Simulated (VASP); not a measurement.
# MgCd3 (Pm-3m) in VASP: a series of runs

The runs below take MgCd3 through relaxation of cell and atoms, with r2SCAN.

Everything below comes from runs of VASP 6.6.1. Logs are shortened: lines on timing, memory, paths and dates and some standing lists are left out, and cuts for length are marked.

## 1. The cell of the first run

It takes space group Pm-3m (No. 221, cubic). The conventional cell has a = 4.395 Å, b = 4.395 Å, c = 4.395 Å, α = 90.00°, β = 90.00°, γ = 90.00°. Mg (site symmetry m-3m) has 12 Cd at 3.11 Å within 4.1 Å. Cd (site symmetry 4/mmm) has 4 Mg at 3.11 Å and 8 Cd at 3.11 Å within 4.1 Å.

## 2. Relaxation of cell and atoms, r2SCAN, target pressure 4 GPa, at which the enthalpy is minimised

POSCAR

```
MgCd3
1.0
    4.3949820000      0.0000000000      0.0000000000
    0.0000000000      4.3949820000      0.0000000000
    0.0000000000      0.0000000000      4.3949820000
Mg Cd
1 3
Direct
    0.0000000000      0.0000000000      0.0000000000
    0.5000000000      0.5000000000      0.0000000000
    0.5000000000      0.0000000000      0.5000000000
    0.0000000000      0.5000000000      0.5000000000
```

INCAR.step1

```
SYSTEM = MgCd3
ALGO = Normal
EDIFF = 1E-4
ENCUT = 600
GGA = PE
ISMEAR = 1
LASPH = .True.
LCHARG = .False.
LREAL = .False.
LWAVE = .True.
NELM = 60
PREC = Accurate
SIGMA = 0.15
```

INCAR.step2

```
SYSTEM = MgCd3
ALGO = Normal
EDIFF = 1E-7
EDIFFG = -0.01
ENCUT = 600
IBRION = 2
ISIF = 3
ISMEAR = 1
ISTART = 1
LASPH = .True.
LCHARG = .False.
LMIXTAU = .True.
LREAL = .False.
LWAVE = .False.
METAGGA = R2SCAN
NELM = 60
NSW = 80
PREC = Accurate
PSTRESS = 40.0
SIGMA = 0.15
```

KPOINTS

```
k-points
0
Gamma
  6 6 6
  0 0 0
```

Potentials or basis: VASP PAW PBE potentials, release 64 (Mg, Cd).

Started as:

```
$ cat potpaw_PBE.64/Mg/POTCAR potpaw_PBE.64/Cd/POTCAR > POTCAR
$ cp INCAR.step1 INCAR
$ mpirun -np 1 vasp_std > vasp.out
$ cp INCAR.step2 INCAR
$ mpirun -np 1 vasp_std > vasp.out
```

OUTCAR:

```text
SYSTEM = MgCd3
   EDIFF = 1E-7
   EDIFFG = -0.01
   ENCUT = 600
   IBRION = 2
   ISIF = 3
   ISMEAR = 1
   ISTART = 1
   LASPH = .True.
   LREAL = .False.
   METAGGA = R2SCAN
   NELM = 60
   NSW = 80
   PREC = Accurate
   PSTRESS = 40.0

 ion  position               nearest neighbor table
   1  0.000  0.000  0.000-   2 3.11   3 3.11   4 3.11   3 3.11   4 3.11   2 3.11   4 3.11   4 3.11
                             2 3.11   3 3.11   3 3.11   2 3.11
   2  0.500  0.500  0.000-   1 3.11   3 3.11   4 3.11   3 3.11   4 3.11   1 3.11   3 3.11   3 3.11
                             1 3.11   4 3.11   4 3.11   1 3.11
   3  0.500  0.000  0.500-   1 3.11   2 3.11   4 3.11   1 3.11   2 3.11   2 3.11   4 3.11   2 3.11
                             1 3.11   4 3.11   1 3.11   4 3.11
   4  0.000  0.500  0.500-   1 3.11   2 3.11   3 3.11   1 3.11   2 3.11   1 3.11   3 3.11   1 3.11
                             2 3.11   3 3.11   2 3.11   3 3.11

  LATTYP: Found a simple cubic cell.
 ALAT       =     4.3949820000

  Lattice vectors:

 A1 = (   4.3949820000,   0.0000000000,   0.0000000000)
 A2 = (   0.0000000000,   4.3949820000,   0.0000000000)
 A3 = (   0.0000000000,   0.0000000000,   4.3949820000)

Analysis of symmetry for initial positions (statically):
=====================================================================
 Subroutine PRICEL returns:
 Original cell was already a primitive cell.

 Routine SETGRP: Setting up the symmetry group for a
 simple cubic supercell.

 Subroutine GETGRP returns: Found 48 space group operations
 (whereof 48 operations were pure point group operations)
 out of a pool of 48 trial point group operations.

The static configuration has the point symmetry O_h .

Analysis of symmetry for dynamics (positions and initial velocities):
=====================================================================
 Subroutine PRICEL returns:
 Original cell was already a primitive cell.

 Routine SETGRP: Setting up the symmetry group for a
 simple cubic supercell.

 Subroutine GETGRP returns: Found 48 space group operations
 (whereof 48 operations were pure point group operations)
 out of a pool of 48 trial point group operations.

The dynamic configuration has the point symmetry O_h .

 Subroutine INISYM returns: Found 48 space group operations
 (whereof 48 operations are pure point group operations),
 and found     1 'primitive' translations

----------------------------------------------------------------------------------------

                                     Primitive cell

  volume of cell :      84.8929

  direct lattice vectors                    reciprocal lattice vectors
     4.394982000  0.000000000  0.000000000     0.227532217  0.000000000  0.000000000
     0.000000000  4.394982000  0.000000000     0.000000000  0.227532217  0.000000000
     0.000000000  0.000000000  4.394982000     0.000000000  0.000000000  0.227532217

  length of vectors
     4.394982000  4.394982000  4.394982000     0.227532217  0.227532217  0.227532217

  position of ions in fractional coordinates (direct lattice)
     0.000000000  0.000000000  0.000000000
     0.500000000  0.500000000  0.000000000
     0.500000000  0.000000000  0.500000000
     0.000000000  0.500000000  0.500000000

  ion indices of the primitive-cell ions
   primitive index   ion index
                 1           1
                 2           2
                 3           3
                 4           4

----------------------------------------------------------------------------------------

 KPOINTS: k-points

Automatic generation of k-mesh.
 Grid dimensions read from file:
 generate k-points for:    6    6    6

 Generating k-lattice:

  Cartesian coordinates                     Fractional coordinates (reciprocal lattice)
     0.037922036  0.000000000  0.000000000     0.166666667  0.000000000  0.000000000
     0.000000000  0.037922036  0.000000000     0.000000000  0.166666667  0.000000000
     0.000000000  0.000000000  0.037922036     0.000000000  0.000000000  0.166666667

  Length of vectors
     0.037922036  0.037922036  0.037922036

  Shift w.r.t. Gamma in fractional coordinates (k-lattice)
     0.000000000  0.000000000  0.000000000

 Subroutine IBZKPT returns following result:
 ===========================================

 Found     20 irreducible k-points:

 Following reciprocal coordinates:
            Coordinates               Weight
  0.000000  0.000000  0.000000      1.000000
  0.166667  0.000000  0.000000      6.000000
  0.333333  0.000000  0.000000      6.000000
  0.500000  0.000000  0.000000      3.000000
  0.166667  0.166667  0.000000     12.000000
  0.333333  0.166667  0.000000     24.000000
[... 12 lines left out ...]
  0.500000  0.500000  0.333333      6.000000
  0.500000  0.500000  0.500000      1.000000
   k-points           NKPTS =     20   k-points in BZ     NKDIM =     20   number of bands    NBANDS=     23
   number of dos      NEDOS =    301   number of ions     NIONS =      4
   total plane-waves  NPLWV =  46656
   dimension x,y,z NGX =    36 NGY =   36 NGZ =   36
   dimension x,y,z NGXF=    72 NGYF=   72 NGZF=   72
   ions per type =               1   3
   NGX,Y,Z   is equivalent  to a cutoff of  13.62, 13.62, 13.62 a.u.
   NGXF,Y,Z  is equivalent  to a cutoff of  27.23, 27.23, 27.23 a.u.
 SYSTEM =  MgCd3
   PREC   = accura    normal or accurate (medium, high low for compatibility)
   ISTART =      1    job   : 0-new  1-cont  2-samecut
   ICHARG =      0    charge: 1-file 2-atom 10-const
   ISPIN  =      1    spin polarized calculation?
   LNONCOLLINEAR =      F non collinear calculations
   LSORBIT =      F    spin-orbit coupling
   LASPH  =      T    aspherical Exc in radial PAW
   ENCUT  =  600.0 eV  44.10 Ry    6.64 a.u.   8.78  8.78  8.78*2*pi/ulx,y,z
   NELM   =     60;   NELMIN=  2; NELMDL=  0     # of ELM steps
   EDIFF  = 0.1E-06   stopping-criterion for ELM
   LREAL  =      F    real-space projection
   EDIFFG = -.1E-01   stopping-criterion for IOM
   NSW    =     80    number of steps for IOM
   IBRION =      2    ionic relax: 0-MD 1-quasi-New 2-CG
   NFREE  =      1    steps in history (QN), initial steepest desc. (CG)
   ISIF   =      3    stress and relaxation
   ISYM   =      2    0-nonsym 1-usesym 2-fastsym
   POTIM  = 0.5000    time-step for ionic-motion
   TEBEG  =    0.0;   TEEND  =   0.0 temperature during run
   PSTRESS=   40.0 pullay stress
   NELECT =      38.0000    total number of electrons
   NUPDOWN=      -1.0000    fix difference up-down
   EMIN   =  10.00;   EMAX   =-10.00  energy-range for DOS
   EFERMI =   0.00;   METHOD = LEGACY
   ISMEAR =     1;   SIGMA  =   0.15  broadening in eV -4-tet -1-fermi 0-gaus
   EFERMI_NEDOS =   21; number of points for ismear=-14 and -15
   IALGO  =     38    algorithm
   IMIX   =      4    mixing-type and parameters
     AMIX     =   0.40;   BMIX     =  1.00
     AMIX_MAG =   1.60;   BMIX_MAG =  1.00
  volume/ion in A,a.u.               =      21.22       143.22
  Fermi-wavevector in a.u.,A,eV,Ry     =   1.252311  2.366525 21.337790  1.568283
  Thomas-Fermi vector in A             =   2.386217
   LORBIT       =      0    0 simple, 1 ext, 2 COOP (PROOUT), +10 PAW based schemes
   METAGGA = R2SCAN    functional components
   LHFCALC =     F    Hartree Fock is set to
   AEXX    =    0.0000 exact exchange contribution
   IVDW    =     0    specifies the selected vdW correction
   LEPSILON=     F    determine dielectric tensor
   LRPA    =     F    only Hartree local field effects (RPA)
 conjugate gradient relaxation of ions
 non-spin polarized calculation
 Methfessel and Paxton  Order N= 1 SIGMA  =   0.15
  energy-cutoff  :      600.00
  volume of cell :       84.89
 maximum number of plane-waves:      2897
 NGX is ok and might be reduce to    36
   NGX = 17   NGY = 17   NGZ = 17

--------------------------------------- Ionic step        1  -------------------------------------------

 number of electron      37.9999992 magnetization

 Free energy of the ion-electron system (eV)
  ---------------------------------------------------
  ext. energy  EPLUGINS =         0.00000000
  ---------------------------------------------------
  free energy    TOTEN  =       -64.62774846 eV

  energy without entropy =      -64.62579249  energy(sigma->0) =      -64.62709647

------------------------ aborting loop because EDIFF is reached ----------------------------------------

  FORCE on cell =-STRESS in cart. coord.  units (eV):
  Direction    XX          YY          ZZ          XY          YZ          ZX
  --------------------------------------------------------------------------------------
  -------------------------------------------------------------------------------------
  Total        0.2235286      0.2235286      0.2235286      0.0000000     -0.0000000      0.0000000
  in kB        4.2186384      4.2186384      4.2186384      0.0000000     -0.0000000      0.0000000
  external PRESSURE =     -35.7813616 kB  Pullay stress =      40.0000000 kB

 VOLUME and BASIS-vectors are now :
 -----------------------------------------------------------------------------
  energy-cutoff  :      600.00
  volume of cell :       84.89
      direct lattice vectors                 reciprocal lattice vectors
     4.394982000  0.000000000  0.000000000     0.227532217  0.000000000  0.000000000
     0.000000000  4.394982000  0.000000000     0.000000000  0.227532217  0.000000000
     0.000000000  0.000000000  4.394982000     0.000000000  0.000000000  0.227532217

 POSITION                                       TOTAL-FORCE (eV/Angst)
 -----------------------------------------------------------------------------------
      0.00000      0.00000      0.00000         0.000000      0.000000      0.000000
      2.19749      2.19749      0.00000         0.000000      0.000000      0.000000
      2.19749      0.00000      2.19749         0.000000      0.000000      0.000000
      0.00000      2.19749      2.19749         0.000000      0.000000      0.000000
 -----------------------------------------------------------------------------------
    total drift:                                0.000000      0.000000      0.000000

  FREE ENERGIE OF THE ION-ELECTRON SYSTEM (eV)
  ---------------------------------------------------
  free  energy   TOTEN  =       -64.6277484620 eV
[... 28 lines left out ...]
 POSITION                                       TOTAL-FORCE (eV/Angst)
 -----------------------------------------------------------------------------------
      0.00000      0.00000      0.00000        -0.000000      0.000000      0.000000
      2.14724      2.14724      0.00000        -0.000000      0.000000      0.000000
      2.14724     -0.00000      2.14724        -0.000000     -0.000000      0.000000
     -0.00000      2.14724      2.14724         0.000000     -0.000000      0.000000
 -----------------------------------------------------------------------------------
    total drift:                                0.000000      0.000000      0.000000

  FREE ENERGIE OF THE ION-ELECTRON SYSTEM (eV)
  ---------------------------------------------------
  free  energy   TOTEN  =       -64.5436720580 eV

  energy  without entropy=      -64.5364877848  energy(sigma->0) =      -64.54127730

  enthalpy is  TOTEN    =       -62.5663237085 eV   P V=        1.9773483494

--------------------------------------- Ionic step        3  -------------------------------------------

 number of electron      37.9999991 magnetization

 Free energy of the ion-electron system (eV)
  ---------------------------------------------------
  ext. energy  EPLUGINS =         0.00000000
  ---------------------------------------------------
  free energy    TOTEN  =       -64.56168052 eV

  energy without entropy =      -64.55450011  energy(sigma->0) =      -64.55928705

 E-fermi :   3.3574     XC(G=0): -11.6654

 val. band max:        3.3557902792   @ k =   0.5000   0.1667   0.1667
 cond. band min:       3.3629808284   @ k =   0.5000   0.1667   0.1667
 fundamental gap:      0.0071905492
 Fermi energy:         3.3574149318

 k-point     1 :       0.0000    0.0000    0.0000
  band No.  band energies     occupation
      1      -6.9988      2.00000
      2      -6.8292      2.00000
      3      -6.8292      2.00000
      4      -6.8292      2.00000
      5      -6.5560      2.00000
      6      -6.5560      2.00000
[... 15 lines left out ...]
     22       6.6966      0.00000
     23      11.1619      0.00000

 k-point     2 :       0.1667    0.0000    0.0000
  band No.  band energies     occupation
      1      -6.9162      2.00000
      2      -6.8030      2.00000
      3      -6.7536      2.00000
      4      -6.7536      2.00000
      5      -6.5373      2.00000
      6      -6.4745      2.00000
[... 496 lines left out ...]
 VOLUME and BASIS-vectors are now :
 -----------------------------------------------------------------------------
  energy-cutoff  :      600.00
  volume of cell :       79.87
      direct lattice vectors                 reciprocal lattice vectors
     4.306605182 -0.000000000  0.000000000     0.232201457 -0.000000000  0.000000000
     0.000000000  4.306605182  0.000000000     0.000000000  0.232201457  0.000000000
    -0.000000000 -0.000000000  4.306605182    -0.000000000 -0.000000000  0.232201457

 POSITION                                       TOTAL-FORCE (eV/Angst)
 -----------------------------------------------------------------------------------
      0.00000      0.00000      0.00000        -0.000000      0.000000      0.000000
      2.15330      2.15330      0.00000         0.000000      0.000000      0.000000
      2.15330     -0.00000      2.15330        -0.000000     -0.000000      0.000000
     -0.00000      2.15330      2.15330         0.000000     -0.000000      0.000000
 -----------------------------------------------------------------------------------
    total drift:                                0.000000      0.000000      0.000000

  FREE ENERGIE OF THE ION-ELECTRON SYSTEM (eV)
  ---------------------------------------------------
  free  energy   TOTEN  =       -64.5616805225 eV

  energy  without entropy=      -64.5545001097  energy(sigma->0) =      -64.55928705

  enthalpy is  TOTEN    =       -62.5675453910 eV   P V=        1.9941351315

 reached required accuracy - stopping structural energy minimisation
```

Run time: 16 min. Hardware: 1 thread of Intel Xeon 8259CL, shared host; peak memory 0.22 GiB.

Results:

| Property | Result |
| --- | --- |
| Free energy | -64.5617 eV |
| Relaxed volume | 19.97 Å³/atom |
| Relaxed cell | a = 4.307 Å, b = 4.307 Å, c = 4.307 Å, α = 90.00°, β = 90.00°, γ = 90.00° |
| Space group after relaxing (to 0.1 Å) | Pm-3m (No. 221) |
| Energy change on relaxing (the run minimises the enthalpy) | +16.5 meV/atom |
| Ionic steps | 3 |
| Pressure after relaxing | 4.0 GPa |
| Band gap on the k mesh | zero (bands 19 and 20 overlap by 3.30 eV) |

The path:
```tsv
step	energy change (eV)	largest force (eV/Å)	pressure (GPa)	volume (Å³)
1	0.0000	0.0000	0.42	84.89
2	0.0841	0.0000	4.59	79.20
3	0.0661	0.0000	4.00	79.87
```

Final structure:
```
Mg Cd
1.0
     4.30661    0.00000    0.00000
     0.00000    4.30661    0.00000
     0.00000    0.00000    4.30661
Mg Cd
1 3
Direct
  0.00000 0.00000 0.00000
  0.50000 0.50000 0.00000
  0.50000 0.00000 0.50000
  0.00000 0.50000 0.50000
```

Caveat: the cell is relaxed towards a set pressure, so the run minimises the enthalpy, not the energy; the PAW data sets were made with another functional, which shifts forces and pressure a little.

(Part 1 of 2 ends here.)

The gap in the log of VASP goes by the Fermi energy; the results here count the filled bands.